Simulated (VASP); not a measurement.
The system is SbAs.

```
Sb As
1.0
     2.02969    1.17184    3.50117
    -2.02969    1.17184    3.50117
     0.00000   -2.34368    3.50117
Sb As
1 1
Direct
  0.23448 0.23448 0.23448
  0.76552 0.76552 0.76552
```

The cell is a database's computed one.

| Property | Result |
| --- | --- |
| Program | VASP 6.6.1 |
| Task | relaxation of cell and atoms |
| Functional | HSE06 |
| Potentials or basis | VASP PAW PBE potentials, release 64 (Sb, As) |
| Cutoff | 520 eV |
| k mesh | 6 × 6 × 5 |
| Occupations | gaussian, width 0.03 eV |
| Spin | no spin polarisation |

At the start: pressure -0.4 GPa; volume 24.98 Å³/atom.

Question: How do energy, volume and symmetry change on relaxing?

Answer: Over 13 steps the energy falls by 13.7 meV/atom and the volume is 25.81 Å³/atom (+3.3 %); space group R3m (No. 160, to 0.05 Å).

The path:
| step | energy change (eV) | largest force (eV/Å) | pressure (GPa) | volume (Å³) |
| --- | --- | --- | --- | --- |
| 1 | 0.0000 | 0.4196 | -0.42 | 49.96 |
| 2 | -0.0122 | 0.1401 | 1.08 | 49.49 |
| 3 | -0.0127 | 0.0682 | 1.44 | 49.38 |
| 4 | -0.0212 | 0.0075 | 0.75 | 50.27 |
| 5 | -0.0241 | 0.1149 | 0.11 | 51.39 |
| 6 | -0.0263 | 0.0209 | -0.18 | 51.62 |
| 7 | -0.0266 | 0.0535 | -0.41 | 51.79 |
| 8 | -0.0271 | 0.0251 | 0.18 | 51.42 |
| 9 | -0.0272 | 0.0349 | 0.00 | 51.54 |
| 10 | -0.0272 | 0.0356 | -0.01 | 51.55 |
| 11 | -0.0273 | 0.0091 | 0.04 | 51.55 |
| 12 | -0.0273 | 0.0022 | 0.06 | 51.55 |
| 13 | -0.0273 | 0.0038 | 0.00 | 51.62 |

Final structure:
```xyz
2
Lattice="2.0170 1.1645 3.6628 -2.0170 1.1645 3.6628 0.0000 -2.3290 3.6628" Properties=species:S:1:pos:R:3 pbc="T T T"
Sb    0.0000    0.0000    2.5207
As    0.0000    0.0000    8.4676
```

Caveat: the k mesh is coarse (spacing up to 0.38 Å⁻¹), so the values aren't converged, least of all with exact exchange; the PAW data sets were made with another functional, which shifts forces and pressure a little.

Time and hardware: the HSE06 cell relaxation behind this (2 atoms in its input) took 36 min of wall time on 4 MPI ranks of AMD EPYC 9R45 (Zen 5). Command: `mpirun -np 4 vasp_std > vasp.out`. The host was shared, so the time is rough.
